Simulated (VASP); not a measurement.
# BaCrF6 (R-3m) in VASP: single point with PBEsol

Aim: the single point of BaCrF6 with PBEsol.

Program: VASP 6.6.1. These are calculated values, not measurements. Logs are shortened: lines on timing, memory, paths and dates and some standing lists are left out, and cuts for length are marked.

**1. The cell of the first run**

Symmetry: R-3m, No. 166, trigonal system. Conventional cell: a = 7.303 Å, b = 7.303 Å, c = 7.113 Å, α = 90.00°, β = 90.00°, γ = 120.00°. Ba (site symmetry -3m) has 12 F at 2.76 to 2.86 Å and 2 Cr at 3.56 Å within 3.6 Å. Cr (site symmetry -3m) has 6 F at 1.82 Å within 2.4 Å. Within 2.4 Å of F (site symmetry m) lie 1 Cr at 1.82 Å.

**2. Single point, PBEsol, collinear spin, ferromagnetic start**

Contents of INCAR:

```
PREC = Accurate
ENCUT = 520
EDIFF = 1E-6
ISMEAR = -1
SIGMA = 0.1
LREAL = False
LASPH = True
NELM = 150
ALGO = Normal
ISIF = 2
LWAVE = False
LCHARG = False
ISPIN = 2
MAGMOM = 0 3 0 0 0 0 0 0
LORBIT = 11
LMAXMIX = 4
GGA = PS
NBANDS = 46
```

Contents of KPOINTS:

```
regular mesh
0
Gamma
  5 5 5
```

Contents of POSCAR:

```
BaCrF6
1.0
    4.8375221350      0.0000000000      0.0000000000
   -0.6756022888      4.7901129375      0.0000000000
   -0.6756022888     -0.7775765472      4.7265798065
Ba Cr F
1 1 6
Direct
    0.5000000000      0.5000000000      0.5000000000
    0.0000000000      0.0000000000      0.0000000000
    0.2691721111      0.9230113992      0.2691721111
    0.2691721111      0.2691721111      0.9230113992
    0.9230113992      0.2691721111      0.2691721111
    0.7308278889      0.0769886008      0.7308278889
    0.0769886008      0.7308278889      0.7308278889
    0.7308278889      0.7308278889      0.0769886008
```

Potentials or basis: VASP PAW PBE potentials, release 64 (Ba_sv, Cr_pv, F).

Run with:

```
cat potpaw_PBE.64/Ba_sv/POTCAR potpaw_PBE.64/Cr_pv/POTCAR potpaw_PBE.64/F/POTCAR > POTCAR
mpirun -np 1 vasp_std > vasp.out
```

OUTCAR:

```text
PREC = Accurate
   ENCUT = 520
   EDIFF = 1E-6
   ISMEAR = -1
   LREAL = False
   LASPH = True
   NELM = 150
   ISIF = 2
   ISPIN = 2
   LORBIT = 11
   GGA = PS

 ion  position               nearest neighbor table
   1  0.500  0.500  0.500-   4 2.76   8 2.76   6 2.76   3 2.76   7 2.76   5 2.76   7 2.86   5 2.86
                             4 2.86   8 2.86   3 2.86   6 2.86   2 3.56   2 3.56
   2  0.000  0.000  0.000-   3 1.82   6 1.82   4 1.82   8 1.82   7 1.82   5 1.82   1 3.56   1 3.56

   3  0.269  0.923  0.269-   2 1.82   1 2.76   1 2.86
   4  0.269  0.269  0.923-   2 1.82   1 2.76   1 2.86
   5  0.923  0.269  0.269-   2 1.82   1 2.76   1 2.86
   6  0.731  0.077  0.731-   2 1.82   1 2.76   1 2.86
   7  0.077  0.731  0.731-   2 1.82   1 2.76   1 2.86
   8  0.731  0.731  0.077-   2 1.82   1 2.76   1 2.86

  LATTYP: Found a trigonal (rhomboedric) cell.
 ALAT       =     4.8375221350
 COS(alpha) =    -0.1396587488

  Lattice vectors:

 A1 = (   4.8375221350,   0.0000000000,   0.0000000000)
 A2 = (  -0.6756022888,   4.7901129375,   0.0000000000)
 A3 = (  -0.6756022888,  -0.7775765472,   4.7265798065)

Analysis of symmetry for initial positions (statically):
=====================================================================
 Subroutine PRICEL returns:
 Original cell was already a primitive cell.

 Routine SETGRP: Setting up the symmetry group for a
 trigonal (rhombohedral) supercell.

 Subroutine GETGRP returns: Found 12 space group operations
 (whereof 12 operations were pure point group operations)
 out of a pool of 12 trial point group operations.

The static configuration has the point symmetry D_3d.

Analysis of symmetry for dynamics (positions and initial velocities):
=====================================================================
 Subroutine PRICEL returns:
 Original cell was already a primitive cell.

 Routine SETGRP: Setting up the symmetry group for a
 trigonal (rhombohedral) supercell.

 Subroutine GETGRP returns: Found 12 space group operations
 (whereof 12 operations were pure point group operations)
 out of a pool of 12 trial point group operations.

The dynamic configuration has the point symmetry D_3d.

Analysis of structural, dynamic, and magnetic symmetry:
=====================================================================
 Subroutine PRICEL returns:
 Original cell was already a primitive cell.

 Routine SETGRP: Setting up the symmetry group for a
 trigonal (rhombohedral) supercell.

 Subroutine GETGRP returns: Found 12 space group operations
 (whereof 12 operations were pure point group operations)
 out of a pool of 12 trial point group operations.

The overall configuration has the point symmetry D_3d.

 Subroutine INISYM returns: Found 12 space group operations
 (whereof 12 operations are pure point group operations),
 and found     1 'primitive' translations

----------------------------------------------------------------------------------------

                                     Primitive cell

  volume of cell :     109.5256

  direct lattice vectors                    reciprocal lattice vectors
     4.837522135  0.000000000  0.000000000     0.206717400  0.029155628  0.034343963
    -0.675602289  4.790112938  0.000000000     0.000000000  0.208763345  0.034343963
    -0.675602289 -0.777576547  4.726579807     0.000000000  0.000000000  0.211569473

  length of vectors
     4.837522135  4.837522135  4.837522135     0.211569473  0.211569473  0.211569473

  position of ions in fractional coordinates (direct lattice)
     0.500000000  0.500000000  0.500000000
     0.000000000  0.000000000  0.000000000
     0.269172111  0.923011399  0.269172111
     0.269172111  0.269172111  0.923011399
     0.923011399  0.269172111  0.269172111
     0.730827889  0.076988601  0.730827889
     0.076988601  0.730827889  0.730827889
     0.730827889  0.730827889  0.076988601

  ion indices of the primitive-cell ions
   primitive index   ion index
                 1           1
                 2           2
                 3           3
                 4           4
                 5           5
                 6           6
                 7           7
                 8           8

----------------------------------------------------------------------------------------

 KPOINTS: regular mesh

Automatic generation of k-mesh.
 Grid dimensions read from file:
 generate k-points for:    5    5    5

 Generating k-lattice:

  Cartesian coordinates                     Fractional coordinates (reciprocal lattice)
     0.041343480  0.005831126  0.006868793     0.200000000 -0.000000000  0.000000000
     0.000000000  0.041752669  0.006868793     0.000000000  0.200000000 -0.000000000
     0.000000000  0.000000000  0.042313895     0.000000000  0.000000000  0.200000000

  Length of vectors
     0.042313895  0.042313895  0.042313895

  Shift w.r.t. Gamma in fractional coordinates (k-lattice)
     0.000000000  0.000000000  0.000000000

 Subroutine IBZKPT returns following result:
 ===========================================

 Found     19 irreducible k-points:

 Following reciprocal coordinates:
            Coordinates               Weight
  0.000000  0.000000  0.000000      1.000000
  0.200000  0.000000  0.000000      6.000000
  0.400000  0.000000  0.000000      6.000000
  0.200000  0.200000 -0.000000      6.000000
  0.400000  0.200000  0.000000     12.000000
 -0.400000  0.200000 -0.000000     12.000000
[... 11 lines left out ...]
  0.400000  0.400000  0.400000      2.000000
 -0.400000  0.400000  0.400000      6.000000
   k-points           NKPTS =     19   k-points in BZ     NKDIM =     19   number of bands    NBANDS=     46
   number of dos      NEDOS =    301   number of ions     NIONS =      8
   total plane-waves  NPLWV =  46656
   dimension x,y,z NGX =    36 NGY =   36 NGZ =   36
   dimension x,y,z NGXF=    72 NGYF=   72 NGZF=   72
   ions per type =               1   1   6
   NGX,Y,Z   is equivalent  to a cutoff of  12.37, 12.37, 12.37 a.u.
   NGXF,Y,Z  is equivalent  to a cutoff of  24.74, 24.74, 24.74 a.u.
 SYSTEM =  unknown system
   PREC   = accura    normal or accurate (medium, high low for compatibility)
   ISTART =      0    job   : 0-new  1-cont  2-samecut
   ICHARG =      2    charge: 1-file 2-atom 10-const
   ISPIN  =      2    spin polarized calculation?
   LNONCOLLINEAR =      F non collinear calculations
   LSORBIT =      F    spin-orbit coupling
   LASPH  =      T    aspherical Exc in radial PAW
   ENCUT  =  520.0 eV  38.22 Ry    6.18 a.u.   8.99  8.99  8.99*2*pi/ulx,y,z
   NELM   =    150;   NELMIN=  2; NELMDL= -5     # of ELM steps
   EDIFF  = 0.1E-05   stopping-criterion for ELM
   LREAL  =      F    real-space projection
   EDIFFG = 0.1E-04   stopping-criterion for IOM
   NSW    =      0    number of steps for IOM
   IBRION =     -1    ionic relax: 0-MD 1-quasi-New 2-CG
   NFREE  =      0    steps in history (QN), initial steepest desc. (CG)
   ISIF   =      2    stress and relaxation
   ISYM   =      2    0-nonsym 1-usesym 2-fastsym
   POTIM  = 0.5000    time-step for ionic-motion
   TEBEG  =    0.0;   TEEND  =   0.0 temperature during run
   PSTRESS=    0.0 pullay stress
   NELECT =      64.0000    total number of electrons
   NUPDOWN=      -1.0000    fix difference up-down
   EMIN   =  10.00;   EMAX   =-10.00  energy-range for DOS
   EFERMI =   0.00;   METHOD = LEGACY
   ISMEAR =    -1;   SIGMA  =   0.10  broadening in eV -4-tet -1-fermi 0-gaus
   EFERMI_NEDOS =   21; number of points for ismear=-14 and -15
   IALGO  =     38    algorithm
   IMIX   =      4    mixing-type and parameters
     AMIX     =   0.40;   BMIX     =  1.00
     AMIX_MAG =   1.60;   BMIX_MAG =  1.00
  volume/ion in A,a.u.               =      13.69        92.39
  Fermi-wavevector in a.u.,A,eV,Ry     =   1.368662  2.586396 25.486923  1.873236
  Thomas-Fermi vector in A             =   2.494606
   LORBIT       =     11    0 simple, 1 ext, 2 COOP (PROOUT), +10 PAW based schemes
   GGA     = PS    functional components
   LHFCALC =     F    Hartree Fock is set to
   AEXX    =    0.0000 exact exchange contribution
   IVDW    =     0    specifies the selected vdW correction
   LEPSILON=     F    determine dielectric tensor
   LRPA    =     F    only Hartree local field effects (RPA)
 spin polarized calculation
  energy-cutoff  :      520.00
  volume of cell :      109.53
 maximum number of plane-waves:      2973
   NGX = 17   NGY = 17   NGZ = 17

 number of electron      64.0000090 magnetization       2.0000065

 Free energy of the ion-electron system (eV)
  ---------------------------------------------------
  ext. energy  EPLUGINS =         0.00000000
  ---------------------------------------------------
  free energy    TOTEN  =       -48.72128603 eV

  energy without entropy =      -48.54707843  energy(sigma->0) =      -48.63418223

 E-fermi :   0.8522     XC(G=0):  -9.9647

 val. band max:        0.8419943949   @ k =   0.4000   0.4000   0.4000
 cond. band min:       0.8522973464   @ k =  -0.4000   0.4000   0.4000
 fundamental gap:      0.0103029515
 Fermi energy:         0.8522259188

 spin component 1

 k-point     1 :       0.0000    0.0000    0.0000
  band No.  band energies     occupation
      1     -44.0725      1.00000
      2     -44.0721      1.00000
      3     -44.0720      1.00000
      4     -24.5706      1.00000
      5     -21.9714      1.00000
      6     -21.4144      1.00000
[... 36 lines left out ...]
     43       9.5577      0.00000
     44      12.9661      0.00000

 k-point     2 :       0.2000    0.0000    0.0000
  band No.  band energies     occupation
      1     -44.0726      1.00000
      2     -44.0721      1.00000
      3     -44.0720      1.00000
      4     -24.5499      1.00000
      5     -21.9926      1.00000
      6     -21.4230      1.00000
[... 791 lines left out ...]
 k-point    19 :      -0.4000    0.4000    0.4000
  band No.  band energies     occupation
      1     -44.0727      1.00000
      2     -44.0722      1.00000
      3     -44.0722      1.00000
      4     -24.4452      1.00000
      5     -21.8921      1.00000
      6     -21.5632      1.00000
[... 36 lines left out ...]
     43      11.2714      0.00000
     44      12.6479      0.00000
 Fermi energy:         0.8522259188

 spin component 2

 k-point     1 :       0.0000    0.0000    0.0000
  band No.  band energies     occupation
      1     -42.0442      1.00000
      2     -42.0442      1.00000
      3     -42.0074      1.00000
      4     -24.5675      1.00000
      5     -21.9395      1.00000
      6     -21.3862      1.00000
[... 36 lines left out ...]
     43       9.5707      0.00000
     44      13.0429      0.00000

 k-point     2 :       0.2000    0.0000    0.0000
  band No.  band energies     occupation
      1     -42.0442      1.00000
      2     -42.0442      1.00000
      3     -42.0074      1.00000
      4     -24.5470      1.00000
      5     -21.9601      1.00000
      6     -21.3946      1.00000
[... 791 lines left out ...]
 k-point    19 :      -0.4000    0.4000    0.4000
  band No.  band energies     occupation
      1     -42.0444      1.00000
      2     -42.0444      1.00000
      3     -42.0076      1.00000
      4     -24.4438      1.00000
      5     -21.8581      1.00000
      6     -21.5351      1.00000
[... 36 lines left out ...]
     43      11.3227      0.00000
     44      12.6909      0.00000
 [bands above 44 left out]

------------------------ aborting loop because EDIFF is reached ----------------------------------------

  FORCE on cell =-STRESS in cart. coord.  units (eV):
  Direction    XX          YY          ZZ          XY          YZ          ZX
  --------------------------------------------------------------------------------------
  -------------------------------------------------------------------------------------
  Total        0.5856488      0.5286991      0.4386411     -0.2018905     -0.2737133     -0.2378176
  in kB        8.5670661      7.7339872      6.4165892     -2.9533219     -4.0039703     -3.4788748
  external PRESSURE =       7.5725475 kB  Pullay stress =       0.0000000 kB

 VOLUME and BASIS-vectors are now :
 -----------------------------------------------------------------------------
  energy-cutoff  :      520.00
  volume of cell :      109.53
      direct lattice vectors                 reciprocal lattice vectors
     4.837522135  0.000000000  0.000000000     0.206717400  0.029155628  0.034343963
    -0.675602289  4.790112938  0.000000000     0.000000000  0.208763345  0.034343963
    -0.675602289 -0.777576547  4.726579807     0.000000000  0.000000000  0.211569473

 POSITION                                       TOTAL-FORCE (eV/Angst)
 -----------------------------------------------------------------------------------
      1.74316      2.00627      2.36329         0.000000     -0.000000      0.000000
      0.00000      0.00000      0.00000         0.000000     -0.000000      0.000000
      0.49668      4.21203      1.27226         0.047774     -0.030168      0.050761
      0.49668      0.57165      4.36269         0.047774      0.054985     -0.021528
      4.10138      1.08006      1.27226        -0.036545      0.043093      0.050761
      2.98963     -0.19949      3.45432        -0.047774      0.030168     -0.050761
     -0.61506      2.93247      3.45432         0.036545     -0.043093     -0.050761
      2.98963      3.44088      0.36389        -0.047774     -0.054985      0.021528
 -----------------------------------------------------------------------------------
    total drift:                                0.000000      0.000000     -0.000000

  FREE ENERGIE OF THE ION-ELECTRON SYSTEM (eV)
  ---------------------------------------------------
  free  energy   TOTEN  =       -48.7212860265 eV

  energy  without entropy=      -48.5470784318  energy(sigma->0) =      -48.63418223

 total charge

# of ion       s       p       d       tot
------------------------------------------
    1        1.984   5.634   0.173   7.791
    2        0.365   6.503   4.017  10.885
    3        1.739   4.339   0.000   6.078
    4        1.739   4.339   0.000   6.078
    5        1.739   4.339   0.000   6.078
    6        1.739   4.339   0.000   6.078
    7        1.739   4.339   0.000   6.078
    8        1.739   4.339   0.000   6.078
--------------------------------------------------
tot         12.786  38.169   4.190  55.145

 magnetization (x)

# of ion       s       p       d       tot
------------------------------------------
    1        0.000  -0.000   0.002   0.002
    2        0.009   0.018   1.864   1.891
    3       -0.000   0.007   0.000   0.007
    4       -0.000   0.007   0.000   0.007
    5       -0.000   0.007   0.000   0.007
    6       -0.000   0.007   0.000   0.007
    7       -0.000   0.007   0.000   0.007
    8       -0.000   0.007   0.000   0.007
--------------------------------------------------
tot          0.009   0.058   1.866   1.934
```

Wall time 4.3 min (1 thread of AMD EPYC 7R43 (Zen 3), shared host); peak memory 0.3 GiB.

What came out:

| Quantity | Value |
| --- | --- |
| Free energy | -48.7213 eV |
| Pressure | 0.8 GPa |
| Largest force | 0.076 eV/Å |
| Band gap on the k mesh | zero (filled and empty bands overlap) |
| Net moment | 2.00 μB per cell |
| Site moments | Ba +0.00; Cr +1.89; F +0.01 μB |
| Valence electrons inside the program's atomic spheres | Ba 7.79; Cr 10.88; F 6.08 |

Forces in eV/Å, atoms in the order of the input:
```
Ba   0.000  0.000  0.000
Cr   0.000  0.000  0.000
F    0.048 -0.030  0.051
F    0.048  0.055 -0.022
F   -0.037  0.043  0.051
F   -0.048  0.030 -0.051
F    0.037 -0.043 -0.051
F   -0.048 -0.055  0.022
```

Caveat: the PAW data sets were made with another functional, which shifts forces and pressure a little; spin-orbit coupling is left out, which moves the levels of the heavy elements; a cell with one magnetic atom can't hold antiferromagnetic order, which such compounds often take; semilocal functionals often make such compounds metallic where correlation or magnetic order opens a gap, which also shifts bond lengths. With open d or f shells a metallic result of PBEsol can be an artefact of self-interaction; +U or a hybrid may open a gap.
